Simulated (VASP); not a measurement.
# Al16Ru15 (a cell with a defect) in VASP: further runs

Al16Ru15 (a cell with a defect) is run at these levels: PBE; tasks: single point.

Program: VASP 6.6.1. These are calculated values, not measurements. Logs are shortened: lines on timing, memory, paths and dates and some standing lists are left out, and cuts for length are marked.

## (1) The cell of the first run

The cell holds a defect, 31 atoms: a = 8.495 Å, b = 8.495 Å, c = 8.495 Å, α = 60.00°, β = 60.00°, γ = 60.00°.

## (2) Single point, PBE

Input file INCAR:

```
ALGO = Normal ; EDIFF = 1E-6
ENCUT = 400 ; GGA = PE
GGA_COMPAT = False ; ISIF = 2
ISMEAR = 1 ; LASPH = True
LCHARG = False ; LREAL = Auto
LWAVE = False ; NBANDS = 150
NELM = 120 ; PREC = Accurate
SIGMA = 0.1
```

Input file KPOINTS:

```
k-points
0
Gamma
  1 1 1
```

Input file POSCAR:

```
Al16Ru15
1.0
    0.0000000000      6.0068828200      6.0068828200
    6.0068828200      0.0000000000      6.0068828200
    6.0068828200      6.0068828200      0.0000000000
Al Ru
16 15
Direct
    0.0004158563      0.0018695221     -0.0031652024
    0.2485977411      0.2501013496      0.2522740239
    0.0003555088      0.0018824239      0.5004468358
    0.2485902497      0.2500660567      0.7486244754
   -0.0010034323      0.5012031348     -0.0002964100
    0.2500118689      0.7508227037      0.2493484632
    0.0004739563      0.4981765234      0.5004668961
    0.2486367796      0.7535668891      0.7487236117
    0.4996637341      0.0004513989     -0.0002742687
    0.7493086905      0.2514834308      0.2494151368
    0.4967628951      0.0019386927      0.5004676452
    0.7522182695      0.2500799574      0.7486516942
    0.4996696440      0.5011604338     -0.0002725207
    0.7493973388      0.7507767565      0.2493551223
    0.4996768024      0.5011184819      0.4990365369
    0.7493233404      0.7508014781      0.7501121022
    0.1245065074      0.1260382502      0.1245324776
    0.3769031406      0.3783471508      0.3721294500
    0.3745811376      0.3759477366      0.8745043240
    0.1245307296      0.6259535291      0.1245555344
    0.3769599920      0.8735613224      0.3721283679
    0.1245233214      0.6259850762      0.6245255838
    0.3769031406      0.8735858776      0.8768807646
    0.6244945361      0.1259714102      0.1245783416
    0.8721658399      0.3783310026      0.3721212927
    0.6245025269      0.1259725756      0.6245381527
    0.8720687846      0.3783882703      0.8770137787
    0.6244663185      0.6259742553      0.1246213756
    0.8745442782      0.8759564915      0.3745281983
    0.6245969186      0.6259695108      0.6244963673
    0.8721883974      0.8736167588      0.8768532129
```

Potentials or basis: VASP PAW PBE potentials, release 64 (Al, Ru_pv).

Command:

```sh
> cat potpaw_PBE.64/Al/POTCAR potpaw_PBE.64/Ru_pv/POTCAR > POTCAR
> mpirun -np 1 vasp_gam > vasp.out
```

OUTCAR:

```text
EDIFF = 1E-6
   ENCUT = 400
   GGA = PE
   ISIF = 2
   ISMEAR = 1
   LASPH = True
   LREAL = Auto
   NELM = 120
   PREC = Accurate

 ion  position               nearest neighbor table
   1  0.000  0.002  0.997-  20 2.61  24 2.61  17 2.61  31 2.61  23 2.61  27 2.61  29 2.62   4 2.98
                            12 2.98   8 2.98   6 3.02  14 3.02  10 3.02
   2  0.249  0.250  0.252-  20 2.61  17 2.61  24 2.61  18 2.61  25 2.61  21 2.61  19 2.62   7 2.98
                            11 2.98   3 2.98  13 3.02   5 3.02   9 3.02
   3  0.000  0.002  0.500-  26 2.61  22 2.61  17 2.61  31 2.61  25 2.61  21 2.61  29 2.62  12 2.98
                             2 2.98   8 2.98  10 3.02  16 3.02   6 3.02
   4  0.249  0.250  0.749-  17 2.61  26 2.61  22 2.61  23 2.61  18 2.61  27 2.61  19 2.62   7 2.98
                            11 2.98   1 2.98  15 3.02   9 3.02   5 3.02
   5  0.999  0.501  1.000-  31 2.58  25 2.58  27 2.58  28 2.60  20 2.60  17 2.60  22 2.60  19 2.61
                            14 3.00  16 3.00  10 3.00   8 3.02   2 3.02   4 3.02
   6  0.250  0.751  0.249-  21 2.58  23 2.58  18 2.58  28 2.60  20 2.60  22 2.60  17 2.60  29 2.60
                             9 3.00  13 3.00  15 3.00   1 3.02   3 3.02   7 3.02
   7  0.000  0.498  0.500-  30 2.61  20 2.61  22 2.61  18 2.61  25 2.61  27 2.61  29 2.62   2 2.98
                             4 2.98  12 2.98   6 3.02  14 3.02  16 3.02
   8  0.249  0.754  0.749-  20 2.61  22 2.61  30 2.61  23 2.61  31 2.61  21 2.61  19 2.62   1 2.98
                            11 2.98   3 2.98   5 3.02  13 3.02  15 3.02
   9  0.500  0.000  1.000-  21 2.58  23 2.58  31 2.58  28 2.60  17 2.60  26 2.60  24 2.60  19 2.60
[... 31 lines left out ...]
  25  0.872  0.378  0.372-  10 2.58   5 2.58  14 2.58  15 2.58   2 2.61   3 2.61   7 2.61  12 2.61
                            28 2.97  17 3.00  20 3.00  30 3.00  26 3.00
  26  0.625  0.126  0.625-  10 2.60  15 2.60  16 2.60   9 2.60  11 2.61   3 2.61   4 2.61  12 2.61
                            19 3.00  23 3.00  31 3.00  29 3.00  18 3.00  25 3.00
  27  0.872  0.378  0.877-  13 2.58  10 2.58  16 2.58   5 2.58   1 2.61  12 2.61   4 2.61   7 2.61
                            28 2.97  17 3.00  30 3.00  24 3.00  22 3.00
  28  0.624  0.626  0.125-  15 2.60   6 2.60  14 2.60   9 2.60  10 2.60  13 2.60  16 2.60   5 2.60
                            21 2.97  18 2.97  27 2.97  25 2.97  23 2.98  31 2.98
  29  0.875  0.876  0.375-   6 2.60  14 2.60  10 2.60  16 2.61   3 2.62   1 2.62   7 2.62  11 2.62
                            30 3.00  20 3.00  22 3.00  24 3.00  26 3.00  17 3.00
  30  0.625  0.626  0.624-  14 2.60  16 2.60  15 2.60  13 2.60   7 2.61  12 2.61   8 2.61  11 2.61
                            29 3.00  27 3.00  23 3.00  21 3.00  25 3.00  19 3.00
  31  0.872  0.874  0.877-   5 2.58  16 2.58  14 2.58   9 2.58   3 2.61   8 2.61   1 2.61  12 2.61
                            28 2.98  22 3.00  26 3.00  20 3.00  24 3.00

  LATTYP: Found a face centered cubic cell.
 ALAT       =    12.0137656400

  Lattice vectors:

 A1 = (   0.0000000000,   6.0068828200,   6.0068828200)
 A2 = (   6.0068828200,   0.0000000000,   6.0068828200)
 A3 = (   6.0068828200,   6.0068828200,   0.0000000000)

Analysis of symmetry for initial positions (statically):
=====================================================================
 Subroutine PRICEL returns:
 Original cell was already a primitive cell.

 Routine SETGRP: Setting up the symmetry group for a
 face centered cubic supercell.

 Subroutine GETGRP returns: Found  1 space group operations
 (whereof  1 operations were pure point group operations)
 out of a pool of 48 trial point group operations.

The static configuration has the point symmetry C_1 .

Analysis of symmetry for dynamics (positions and initial velocities):
=====================================================================
 Subroutine PRICEL returns:
 Original cell was already a primitive cell.

 Routine SETGRP: Setting up the symmetry group for a
 face centered cubic supercell.

 Subroutine GETGRP returns: Found  1 space group operations
 (whereof  1 operations were pure point group operations)
 out of a pool of 48 trial point group operations.

The dynamic configuration has the point symmetry C_1 .

 Subroutine INISYM returns: Found  1 space group operations
 (whereof  1 operations are pure point group operations),
 and found     1 'primitive' translations

----------------------------------------------------------------------------------------

                                     Primitive cell

  volume of cell :     433.4884

  direct lattice vectors                    reciprocal lattice vectors
     0.000000000  6.006882820  6.006882820    -0.083237848  0.083237848  0.083237848
     6.006882820  0.000000000  6.006882820     0.083237848 -0.083237848  0.083237848
     6.006882820  6.006882820  0.000000000     0.083237848  0.083237848 -0.083237848

  length of vectors
[... 80 lines left out ...]
    -0.083237848  0.083237848  0.083237848     1.000000000  0.000000000  0.000000000
     0.083237848 -0.083237848  0.083237848     0.000000000  1.000000000  0.000000000
     0.083237848  0.083237848 -0.083237848     0.000000000  0.000000000  1.000000000

  Length of vectors
     0.144172182  0.144172182  0.144172182

  Shift w.r.t. Gamma in fractional coordinates (k-lattice)
     0.000000000  0.000000000  0.000000000

 Subroutine IBZKPT returns following result:
 ===========================================

 Found      1 irreducible k-points:

 Following reciprocal coordinates:
            Coordinates               Weight
  0.000000  0.000000  0.000000      1.000000
   k-points           NKPTS =      1   k-points in BZ     NKDIM =      1   number of bands    NBANDS=    150
   number of dos      NEDOS =    301   number of ions     NIONS =     31
   total plane-waves  NPLWV = 175616
   dimension x,y,z NGX =    56 NGY =   56 NGZ =   56
   dimension x,y,z NGXF=   112 NGYF=  112 NGZF=  112
   ions per type =              16  15
   NGX,Y,Z   is equivalent  to a cutoff of  10.96, 10.96, 10.96 a.u.
   NGXF,Y,Z  is equivalent  to a cutoff of  21.92, 21.92, 21.92 a.u.
 SYSTEM =  unknown system
   PREC   = accura    normal or accurate (medium, high low for compatibility)
   ISTART =      0    job   : 0-new  1-cont  2-samecut
   ICHARG =      2    charge: 1-file 2-atom 10-const
   ISPIN  =      1    spin polarized calculation?
   LNONCOLLINEAR =      F non collinear calculations
   LSORBIT =      F    spin-orbit coupling
   LASPH  =      T    aspherical Exc in radial PAW
   ENCUT  =  400.0 eV  29.40 Ry    5.42 a.u.  13.85 13.85 13.85*2*pi/ulx,y,z
   NELM   =    120;   NELMIN=  2; NELMDL= -5     # of ELM steps
   EDIFF  = 0.1E-05   stopping-criterion for ELM
   LREAL  =      T    real-space projection
   EDIFFG = 0.1E-04   stopping-criterion for IOM
   NSW    =      0    number of steps for IOM
   IBRION =     -1    ionic relax: 0-MD 1-quasi-New 2-CG
   NFREE  =      0    steps in history (QN), initial steepest desc. (CG)
   ISIF   =      2    stress and relaxation
   ISYM   =      2    0-nonsym 1-usesym 2-fastsym
   POTIM  = 0.5000    time-step for ionic-motion
   TEBEG  =    0.0;   TEEND  =   0.0 temperature during run
   PSTRESS=    0.0 pullay stress
   NELECT =     258.0000    total number of electrons
   NUPDOWN=      -1.0000    fix difference up-down
   EMIN   =  10.00;   EMAX   =-10.00  energy-range for DOS
   EFERMI =   0.00;   METHOD = LEGACY
   ISMEAR =     1;   SIGMA  =   0.10  broadening in eV -4-tet -1-fermi 0-gaus
   EFERMI_NEDOS =   21; number of points for ismear=-14 and -15
   IALGO  =     38    algorithm
   IMIX   =      4    mixing-type and parameters
     AMIX     =   0.40;   BMIX     =  1.00
     AMIX_MAG =   1.60;   BMIX_MAG =  1.00
  volume/ion in A,a.u.               =      13.98        94.37
  Fermi-wavevector in a.u.,A,eV,Ry     =   1.377069  2.602282 25.800972  1.896318
  Thomas-Fermi vector in A             =   2.502256
   LORBIT       =      0    0 simple, 1 ext, 2 COOP (PROOUT), +10 PAW based schemes
   GGA     = PE    functional components
   LHFCALC =     F    Hartree Fock is set to
   AEXX    =    0.0000 exact exchange contribution
   IVDW    =     0    specifies the selected vdW correction
   LEPSILON=     F    determine dielectric tensor
   LRPA    =     F    only Hartree local field effects (RPA)
 non-spin polarized calculation
 Methfessel and Paxton  Order N= 1 SIGMA  =   0.10
  energy-cutoff  :      400.00
  volume of cell :      433.49
 maximum number of plane-waves:      3900
 NGX is ok and might be reduce to    54
   NGX = 27   NGY = 27   NGZ = 27

 number of electron     257.9999924 magnetization

 Free energy of the ion-electron system (eV)
  ---------------------------------------------------
  ext. energy  EPLUGINS =         0.00000000
  ---------------------------------------------------
  free energy    TOTEN  =      -224.19150118 eV

  energy without entropy =     -224.11696310  energy(sigma->0) =     -224.16665515

 E-fermi :   9.7838     XC(G=0): -12.2781

 val. band max:        9.7638112829   @ k =   0.0000   0.0000   0.0000
 cond. band min:      10.0902247302   @ k =   0.0000   0.0000   0.0000
 fundamental gap:      0.3264134473
 Fermi energy:         9.7837603342

 k-point     1 :       0.0000    0.0000    0.0000
  band No.  band energies     occupation
      1     -32.4278      2.00000
      2     -32.4275      2.00000
      3     -32.4274      2.00000
      4     -32.3711      2.00000
      5     -32.3710      2.00000
      6     -32.3710      2.00000
[... 133 lines left out ...]
    140      11.8533      0.00000
    141      12.1299      0.00000
 [bands above 141 left out]

------------------------ aborting loop because EDIFF is reached ----------------------------------------

  FORCE on cell =-STRESS in cart. coord.  units (eV):
  Direction    XX          YY          ZZ          XY          YZ          ZX
  --------------------------------------------------------------------------------------
  -------------------------------------------------------------------------------------
  Total      -15.1532681    -15.1497128    -15.1429333      0.0025245      0.0018273      0.0032495
  in kB      -56.0066265    -55.9934859    -55.9684291      0.0093304      0.0067536      0.0120103
  external PRESSURE =     -55.9895138 kB  Pullay stress =       0.0000000 kB

 VOLUME and BASIS-vectors are now :
 -----------------------------------------------------------------------------
  energy-cutoff  :      400.00
  volume of cell :      433.49
      direct lattice vectors                 reciprocal lattice vectors
     0.000000000  6.006882820  6.006882820    -0.083237848  0.083237848  0.083237848
     6.006882820  0.000000000  6.006882820     0.083237848 -0.083237848  0.083237848
     6.006882820  6.006882820  0.000000000     0.083237848  0.083237848 -0.083237848

 POSITION                                       TOTAL-FORCE (eV/Angst)
 -----------------------------------------------------------------------------------
      5.99910      5.99037      0.01373        -0.001264     -0.000630      0.001848
      3.01771      3.00868      2.99563        -0.001901      0.000617     -0.001682
      3.01743      3.00826      0.01344        -0.001103      0.003838      0.003673
      5.99902      5.99015      2.99537        -0.000568     -0.000651     -0.000449
      9.01577     12.00596      9.01152        -0.001880      0.000724     -0.000374
      6.00791      2.99960      6.01190         0.000309      0.000477     -0.000210
[... 23 lines left out ...]
      7.51140      7.50316      7.51201         0.003395     -0.001809     -0.005105
     10.51487     10.50629     10.48685         0.005632     -0.000328     -0.003896
 -----------------------------------------------------------------------------------
    total drift:                                0.003604      0.001702      0.004142

  FREE ENERGIE OF THE ION-ELECTRON SYSTEM (eV)
  ---------------------------------------------------
  free  energy   TOTEN  =      -224.1915011794 eV

  energy  without entropy=     -224.1169631036  energy(sigma->0) =     -224.16665515
```

Run time: 3.2 min. Hardware: 1 thread of Intel Xeon 8481C, shared host; peak memory 0.4 GiB.

Results:

| Quantity | Value |
| --- | --- |
| Free energy | -224.1915 eV |
| Pressure | -5.6 GPa |
| Largest force | 0.008 eV/Å |
| Band gap on the k mesh | zero (filled and empty bands touch) |

Forces in eV/Å, atoms in the order of the input:
```
Al  -0.001 -0.001  0.002
Al  -0.002  0.001 -0.002
Al  -0.001  0.004  0.004
Al  -0.001 -0.001  0.000
Al  -0.002  0.001  0.000
Al   0.000  0.000  0.000
Al   0.001  0.000  0.000
Al   0.000 -0.004  0.006
Al  -0.003  0.002  0.002
Al  -0.002  0.001  0.000
Al  -0.004  0.001 -0.003
Al  -0.004  0.002  0.002
Al  -0.002 -0.001  0.000
Al   0.000 -0.001  0.001
Al   0.000  0.002  0.001
Al  -0.002 -0.001  0.002
Ru  -0.003  0.001 -0.004
Ru   0.005  0.000 -0.003
Ru   0.003 -0.001 -0.006
Ru   0.001 -0.001  0.002
Ru   0.006 -0.002 -0.003
Ru   0.000  0.000  0.000
Ru   0.004  0.000  0.001
Ru  -0.003 -0.001  0.002
Ru   0.005  0.002 -0.001
Ru   0.002  0.002  0.001
Ru  -0.007 -0.001  0.004
Ru  -0.004 -0.002  0.006
Ru   0.002 -0.001 -0.004
Ru   0.003 -0.002 -0.005
Ru   0.006  0.000 -0.004
```

Caveat: the k points lie up to 0.91 Å⁻¹ apart, too coarse for converged energies, forces and pressures.

[end of part 1 of 2]

The gap in the log of VASP goes by the Fermi energy; the results here count the filled bands.